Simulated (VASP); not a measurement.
# La3InN (Pm-3m) in VASP: single point with r2SCAN+D4

Aim: the single point of La3InN with r2SCAN+D4.

Everything below comes from runs of VASP 6.6.1. Logs are shortened: lines on timing, memory, paths and dates and some standing lists are left out, and cuts for length are marked.

## Step 1: The cell of the first run

It takes space group Pm-3m (No. 221, cubic). Conventional cell: a = 5.128 Å, b = 5.128 Å, c = 5.128 Å, α = 90.00°, β = 90.00°, γ = 90.00°. Within 3.4 Å of La (site symmetry 4/mmm) lie 2 N at 2.56 Å. In (site symmetry m-3m) has 12 La at 3.63 Å and 8 N at 4.44 Å within 4.8 Å. Within 3.4 Å of N (site symmetry m-3m) lie 6 La at 2.56 Å.

## Step 2: Single point, r2SCAN+D4

POSCAR reads:

```
La3InN
1.0
    5.1275000000      0.0000000000      0.0000000000
    0.0000000000      5.1275000000      0.0000000000
    0.0000000000      0.0000000000      5.1275000000
La In N
3 1 1
Direct
    0.5000000000      0.5000000000      0.0000000000
    0.0000000000      0.5000000000      0.5000000000
    0.5000000000      0.0000000000      0.5000000000
    0.0000000000      0.0000000000      0.0000000000
    0.5000000000      0.5000000000      0.5000000000
```

INCAR.step1 reads:

```
SYSTEM = La3InN
PREC = Accurate ; ENCUT = 660
ISMEAR = 1 ; SIGMA = 0.15
LREAL = .False. ; LASPH = .True.
NELM = 200 ; NBANDS = 34
GGA = PE ; ALGO = Normal
EDIFF = 1E-5 ; LWAVE = .True.
LCHARG = .False. ; GGA_COMPAT = .False.
LMAXMIX = 6
```

INCAR.step2 reads:

```
SYSTEM = La3InN
PREC = Accurate ; ENCUT = 660
EDIFF = 1E-6 ; ISMEAR = 1
SIGMA = 0.15 ; LREAL = .False.
LASPH = .True. ; NELM = 200
ALGO = Normal ; ISIF = 2
LWAVE = .False. ; LCHARG = .False.
METAGGA = R2SCAN ; LMIXTAU = .True.
IVDW = 13 ; VDW_S6 = 1.0
VDW_S8 = 0.6018749 ; VDW_A1 = 0.51559235
VDW_A2 = 5.77342911 ; NBANDS = 34
ISTART = 1 ; GGA_COMPAT = .False.
LMAXMIX = 6
```

KPOINTS reads:

```
regular mesh
0
Gamma
  3 3 3
  0 0 0
```

Potentials or basis: VASP PAW PBE potentials, release 64 (La, In_d, N).

On the command line:

```sh
cat potpaw_PBE.64/La/POTCAR potpaw_PBE.64/In_d/POTCAR potpaw_PBE.64/N/POTCAR > POTCAR
cp INCAR.step1 INCAR
mpirun -np 1 vasp_std > vasp.out
cp INCAR.step2 INCAR
mpirun -np 1 vasp_std > vasp.out
```

OUTCAR:

```text
SYSTEM = La3InN
   PREC = Accurate
   ENCUT = 660
   EDIFF = 1E-6
   ISMEAR = 1
   LREAL = .False.
   LASPH = .True.
   NELM = 200
   ISIF = 2
   METAGGA = R2SCAN
   IVDW = 13
   ISTART = 1

 ion  position               nearest neighbor table
   1  0.500  0.500  0.000-   5 2.56   5 2.56   4 3.63   2 3.63   2 3.63   3 3.63   3 3.63   3 3.63
                             4 3.63   3 3.63   2 3.63   4 3.63   2 3.63   4 3.63
   2  0.000  0.500  0.500-   5 2.56   5 2.56   4 3.63   1 3.63   1 3.63   4 3.63   3 3.63   4 3.63
                             4 3.63   1 3.63   3 3.63   3 3.63   1 3.63   3 3.63
   3  0.500  0.000  0.500-   5 2.56   5 2.56   4 3.63   1 3.63   1 3.63   4 3.63   1 3.63   2 3.63
                             2 3.63   1 3.63   2 3.63   4 3.63   4 3.63   2 3.63
   4  0.000  0.000  0.000-   1 3.63   2 3.63   3 3.63   2 3.63   3 3.63   1 3.63   2 3.63   2 3.63
                             1 3.63   3 3.63   3 3.63   1 3.63
   5  0.500  0.500  0.500-   1 2.56   2 2.56   3 2.56   1 2.56   3 2.56   2 2.56

  LATTYP: Found a simple cubic cell.
 ALAT       =     5.1275000000

  Lattice vectors:

 A1 = (   5.1275000000,   0.0000000000,   0.0000000000)
 A2 = (   0.0000000000,   5.1275000000,   0.0000000000)
 A3 = (   0.0000000000,   0.0000000000,   5.1275000000)

Analysis of symmetry for initial positions (statically):
=====================================================================
 Subroutine PRICEL returns:
 Original cell was already a primitive cell.

 Routine SETGRP: Setting up the symmetry group for a
 simple cubic supercell.

 Subroutine GETGRP returns: Found 48 space group operations
 (whereof 48 operations were pure point group operations)
 out of a pool of 48 trial point group operations.

The static configuration has the point symmetry O_h .

Analysis of symmetry for dynamics (positions and initial velocities):
=====================================================================
 Subroutine PRICEL returns:
 Original cell was already a primitive cell.

 Routine SETGRP: Setting up the symmetry group for a
 simple cubic supercell.

 Subroutine GETGRP returns: Found 48 space group operations
 (whereof 48 operations were pure point group operations)
 out of a pool of 48 trial point group operations.

The dynamic configuration has the point symmetry O_h .

 Subroutine INISYM returns: Found 48 space group operations
 (whereof 48 operations are pure point group operations),
 and found     1 'primitive' translations

----------------------------------------------------------------------------------------
[... 82 lines left out ...]
   IBRION =     -1    ionic relax: 0-MD 1-quasi-New 2-CG
   NFREE  =      0    steps in history (QN), initial steepest desc. (CG)
   ISIF   =      2    stress and relaxation
   ISYM   =      2    0-nonsym 1-usesym 2-fastsym
   POTIM  = 0.5000    time-step for ionic-motion
   TEBEG  =    0.0;   TEEND  =   0.0 temperature during run
   PSTRESS=    0.0 pullay stress
   NELECT =      51.0000    total number of electrons
   NUPDOWN=      -1.0000    fix difference up-down
   EMIN   =  10.00;   EMAX   =-10.00  energy-range for DOS
   EFERMI =   0.00;   METHOD = LEGACY
   ISMEAR =     1;   SIGMA  =   0.15  broadening in eV -4-tet -1-fermi 0-gaus
   EFERMI_NEDOS =   21; number of points for ismear=-14 and -15
   IALGO  =     38    algorithm
   IMIX   =      4    mixing-type and parameters
     AMIX     =   0.40;   BMIX     =  1.00
     AMIX_MAG =   1.60;   BMIX_MAG =  1.00
  volume/ion in A,a.u.               =      26.96       181.95
  Fermi-wavevector in a.u.,A,eV,Ry     =   1.184020  2.237474 19.074069  1.401905
  Thomas-Fermi vector in A             =   2.320243
   LORBIT       =      0    0 simple, 1 ext, 2 COOP (PROOUT), +10 PAW based schemes
   METAGGA = R2SCAN    functional components
   LHFCALC =     F    Hartree Fock is set to
   AEXX    =    0.0000 exact exchange contribution
   IVDW    =    13    specifies the selected vdW correction
   LEPSILON=     F    determine dielectric tensor
   LRPA    =     F    only Hartree local field effects (RPA)
 non-spin polarized calculation
 Methfessel and Paxton  Order N= 1 SIGMA  =   0.15
  energy-cutoff  :      660.00
  volume of cell :      134.81
 maximum number of plane-waves:      5205
 NGX is ok and might be reduce to    48
   NGX = 21   NGY = 21   NGZ = 21

 number of electron      51.0000004 magnetization

 Free energy of the ion-electron system (eV)
  ---------------------------------------------------
  ext. energy  EPLUGINS =         0.00000000
  ---------------------------------------------------
  free energy    TOTEN  =      -126.25170839 eV

  energy without entropy =     -126.26001135  energy(sigma->0) =     -126.25447605

 E-fermi :   8.5491     XC(G=0): -10.7279

 val. band max:        8.4378521887   @ k =   0.3333   0.0000   0.0000
 cond. band min:       8.7015738791   @ k =   0.3333   0.3333   0.0000
 fundamental gap:      0.2637216904
 Fermi energy:         8.5491498443

 k-point     1 :       0.0000    0.0000    0.0000
  band No.  band energies     occupation
      1     -25.7205      2.00000
      2     -25.4037      2.00000
      3     -25.4037      2.00000
      4      -9.5986      2.00000
      5      -9.5986      2.00000
      6      -9.5986      2.00000
[... 137 lines left out ...]
     33      10.5293     -0.00000
     34      10.5294     -0.00000

------------------------ aborting loop because EDIFF is reached ----------------------------------------

  DFT-D4 for vdW energy calculation

  Edisp (eV):   -0.50773

  FORCE on cell =-STRESS in cart. coord.  units (eV):
  Direction    XX          YY          ZZ          XY          YZ          ZX
  --------------------------------------------------------------------------------------
  -------------------------------------------------------------------------------------
  Total      -0.03234    -0.03234    -0.03234    -0.00000     0.00000    -0.00000
  in kB      -0.38439    -0.38439    -0.38439    -0.00000     0.00000    -0.00000
  external pressure =       -0.38 kB  Pullay stress =        0.00 kB

 VOLUME and BASIS-vectors are now :
 -----------------------------------------------------------------------------
  energy-cutoff  :      660.00
  volume of cell :      134.81
      direct lattice vectors                 reciprocal lattice vectors
     5.127500000  0.000000000  0.000000000     0.195026816  0.000000000  0.000000000
     0.000000000  5.127500000  0.000000000     0.000000000  0.195026816  0.000000000
     0.000000000  0.000000000  5.127500000     0.000000000  0.000000000  0.195026816

 POSITION                                       TOTAL-FORCE (eV/Angst)
 -----------------------------------------------------------------------------------
      2.56375      2.56375      0.00000         0.000000      0.000000      0.000000
      0.00000      2.56375      2.56375         0.000000      0.000000      0.000000
      2.56375      0.00000      2.56375         0.000000      0.000000      0.000000
      0.00000      0.00000      0.00000         0.000000      0.000000      0.000000
      2.56375      2.56375      2.56375         0.000000      0.000000      0.000000
 -----------------------------------------------------------------------------------
    total drift:                               -0.000000      0.000000     -0.000000

  FREE ENERGIE OF THE ION-ELECTRON SYSTEM (eV)
  ---------------------------------------------------
  free  energy   TOTEN  =      -126.7594412266 eV

  energy  without entropy=     -126.7677441854  energy(sigma->0) =     -126.76220888
```

It took 4 min on 1 thread of Intel Xeon (Emerald Rapids), shared host; peak memory 0.38 GiB.

Results:

```yaml
Free_energy: -126.7594 eV
Pressure: 0.0 GPa
Band_gap_on_the_k_mesh: zero (an odd number of electrons rules out a gap without spin polarisation)
Dispersion_energy_per_atom: -0.102 eV
```

Caveat: the k points lie up to 0.41 Å⁻¹ apart, too coarse for converged energies and pressures of a metal; the PAW data sets were made with another functional, which shifts forces and pressure a little; spin-orbit coupling is left out, which moves the levels of the heavy elements.

The gap in the log of VASP goes by the Fermi energy; the results here count the filled bands.